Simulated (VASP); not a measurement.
# MgI₂: electron-phonon matrix elements along a path, 4 variants

MgI₂, P-3m1 (no. 164), 3 atoms in the cell. LDA, electron-phonon matrix elements; PAW potentials I, Mg (LDA set).

| Variation | Matrix elements (ELPH_DECOMPOSE) | Coupling from Gamma to L, over all modes and the final bands (meV) | Coupling from Gamma to M, over all modes and the final bands (meV) | Coupling from Gamma to K, over all modes and the final bands (meV) | Coupling from Gamma to A, over all modes and the final bands (meV) | Final bands summed | Time (s) |
|---|---|---|---|---|---|---|---|
| highest valence state at Gamma | VDPR | 378 | 379 | 385 | 253 | 8 | 252 |
| lowest conduction state at Gamma | VDPR | 126 | 137 | 154 | 254 | 4 | 254 |
| highest valence state at Gamma, pseudo matrix elements | VDQ | 234 | 237 | 243 | 188 | 8 | 252 |
| lowest conduction state at Gamma, pseudo matrix elements | VDQ | 124 | 134 | 143 | 258 | 4 | 255 |

Limits: Runs without spin-orbit coupling miss its shifts and splittings of the bands, which are large with heavy elements; the force constants come from a small supercell; values that sum over different numbers of final bands can't be compared.

## Input of the first row

INCAR.step1:
```
PREC = Accurate
ENCUT = 300
EDIFF = 1E-8
LREAL = F
LASPH = T
LWAVE = F
LCHARG = F
ALGO = Normal
NELM = 100
ISMEAR = 0
SIGMA = 0.01
EFERMI = MIDGAP
GGA = CA
IBRION = 2
ISIF = 3
NSW = 60
EDIFFG = -0.001
```

INCAR.step2, as INCAR.step1 but for:
```
- IBRION = 2
- ISIF = 3
- NSW = 60
- EDIFFG = -0.001
+ LEPSILON = T
```

INCAR.step3:
```
PREC = Accurate
ENCUT = 300
EDIFF = 1E-6
LREAL = F
LASPH = T
LWAVE = F
LCHARG = F
ALGO = Normal
NELM = 100
ISMEAR = 0
SIGMA = 0.01
EFERMI = MIDGAP
GGA = CA
IBRION = 6
NFREE = 2
POTIM = 0.015
NSW = 1
ELPH_POT_GENERATE = T
ELPH_POT_LATTICE = 4.0707781849 0.0000000000 0.0000000000 -2.0353890925 3.5253973213 0.0000000000 0.0000000000 0.0000000000 6.6808114775
PHON_DIELECTRIC = 4.74354 0.00000 0.00000 0.00000 4.74354 0.00000 0.00000 0.00000 4.33382
PHON_BORN_CHARGES = -1.22677 0.00000 0.00000 0.00000 -1.22677 0.00000 0.00000 0.00000 -0.82609 -1.22677 0.00000 0.00000 0.00000 -1.22677 0.00000 0.00000 0.00000 -0.82609 2.45355 0.00000 0.00000 0.00000 2.45355 0.00000 0.00000 0.00000 1.65218
KPAR = 2
```

INCAR.step4:
```
PREC = Accurate
ENCUT = 300
EDIFF = 1E-8
LREAL = F
LASPH = T
LWAVE = F
LCHARG = F
ALGO = Normal
NELM = 100
ISMEAR = 0
SIGMA = 0.01
EFERMI = MIDGAP
GGA = CA
ELPH_RUN = T
ELPH_DRIVER = MELS
ELPH_DECOMPOSE = VDPR
ELPH_SELFEN_IKPT = 1
ELPH_SELFEN_BAND_START = 1
ELPH_SELFEN_BAND_STOP = 8
ELPH_NBANDS = 8
ELPH_IGNORE_IMAG_PHONONS = T
```

KPOINTS.step1:
```
k-points
0
Gamma
  8 8 5
```

KPOINTS.step2:
```
k-points
0
Gamma
  9 9 5
```

KPOINTS.step3:
```
Automatic mesh
0
Gamma
  2 2 2
  0 0 0
```

KPOINTS.step4:
```
k-points
0
Gamma
  6 6 3
```

KPOINTS_ELPH:
```
path GMKGALHA,LM,KH
11
line-mode
reciprocal
 0.0000000000  0.0000000000  0.0000000000  G
 0.5000000000  0.0000000000  0.0000000000  M

 0.5000000000  0.0000000000  0.0000000000  M
 0.3333333333  0.3333333333  0.0000000000  K

 0.3333333333  0.3333333333  0.0000000000  K
 0.0000000000  0.0000000000  0.0000000000  G

 0.0000000000  0.0000000000  0.0000000000  G
[... 7 lines left out ...]

 0.3333333333  0.3333333333  0.5000000000  H
 0.0000000000  0.0000000000  0.5000000000  A

 0.5000000000  0.0000000000  0.5000000000  L
 0.5000000000  0.0000000000  0.0000000000  M

 0.3333333333  0.3333333333  0.0000000000  K
 0.3333333333  0.3333333333  0.5000000000  H
```

POSCAR.step1:
```
MgI2
1.0
    4.1400000000      0.0000000000      0.0000000000
   -2.0700000000      3.5853451717      0.0000000000
    0.0000000000      0.0000000000      6.8800000000
I Mg
2 1
Direct
    0.6666666667      0.3333333333      0.7500000000
    0.3333333333      0.6666666667      0.2500000000
    0.0000000000      0.0000000000      0.0000000000
```

POSCAR.step2:
```
I  Mg
 1.0000000000000000
     4.0707781849026512    0.0000000000000001   -0.0000000000000000
    -2.0353890924513256    3.5253973213279930    0.0000000000000000
     0.0000000000000000    0.0000000000000000    6.6808114775163725
 I   Mg
   2   1
Direct
  0.6666666667000030  0.3333333332999970  0.7520372787169622
  0.3333333332999970  0.6666666667000031  0.2479627212830379
  0.0000000000000000  0.0000000000000000  1.0000000000000000
```

POSCAR.step3:
```
I  Mg
 1.0000000000000000
     8.1415563698053024    0.0000000000000000    0.0000000000000000
    -4.0707781849026512    7.0507946426559860    0.0000000000000000
     0.0000000000000000    0.0000000000000000    6.6808114775163725
 I   Mg
   8   4
Direct
  0.3333333333500015  0.1666666666499985  0.7520372787169622
  0.3333333333500015  0.6666666666499986  0.7520372787169622
  0.8333333333500015  0.1666666666499985  0.7520372787169622
  0.8333333333500016  0.6666666666499986  0.7520372787169622
  0.1666666666499985  0.3333333333500015  0.2479627212830379
  0.1666666666499986  0.8333333333500017  0.2479627212830379
  0.6666666666499985  0.3333333333500015  0.2479627212830379
  0.6666666666499986  0.8333333333500017  0.2479627212830379
  0.0000000000000000  0.0000000000000000  0.0000000000000001
  0.0000000000000001  0.5000000000000000  0.0000000000000001
  0.4999999999999999  0.0000000000000000  0.0000000000000001
  0.4999999999999999  0.5000000000000000  0.0000000000000001
```

Commands (each step's output is kept before the next begins):
```
cat potpaw_LDA.64/I/POTCAR potpaw_LDA.64/Mg/POTCAR > POTCAR
cp INCAR.step1 INCAR
cp KPOINTS.step1 KPOINTS
cp POSCAR.step1 POSCAR
mpirun -np 4 vasp_std > vasp.out
cp CONTCAR POSCAR
cp INCAR.step2 INCAR
cp KPOINTS.step2 KPOINTS
cp POSCAR.step2 POSCAR
mpirun -np 4 vasp_std > vasp.out
cp INCAR.step3 INCAR
cp KPOINTS.step3 KPOINTS
cp POSCAR.step3 POSCAR
mpirun -np 4 vasp_std > vasp.out
cp CONTCAR_ELPH POSCAR
cp INCAR.step4 INCAR
cp KPOINTS.step4 KPOINTS
mpirun -np 4 vasp_std > vasp.out
```

Changes of the last row against the first:
```
(step 4)
- ELPH_DECOMPOSE = VDPR
- ELPH_SELFEN_BAND_STOP = 8
- ELPH_NBANDS = 8
+ ELPH_DECOMPOSE = VDQ
+ ELPH_SELFEN_BAND_STOP = 12
+ ELPH_NBANDS = 12
```

VASP 6.6.1 took 252 s on 4 cores (Intel Xeon Platinum 8259CL @ 2.50GHz (Skylake/Cascade Lake)), a shared host.
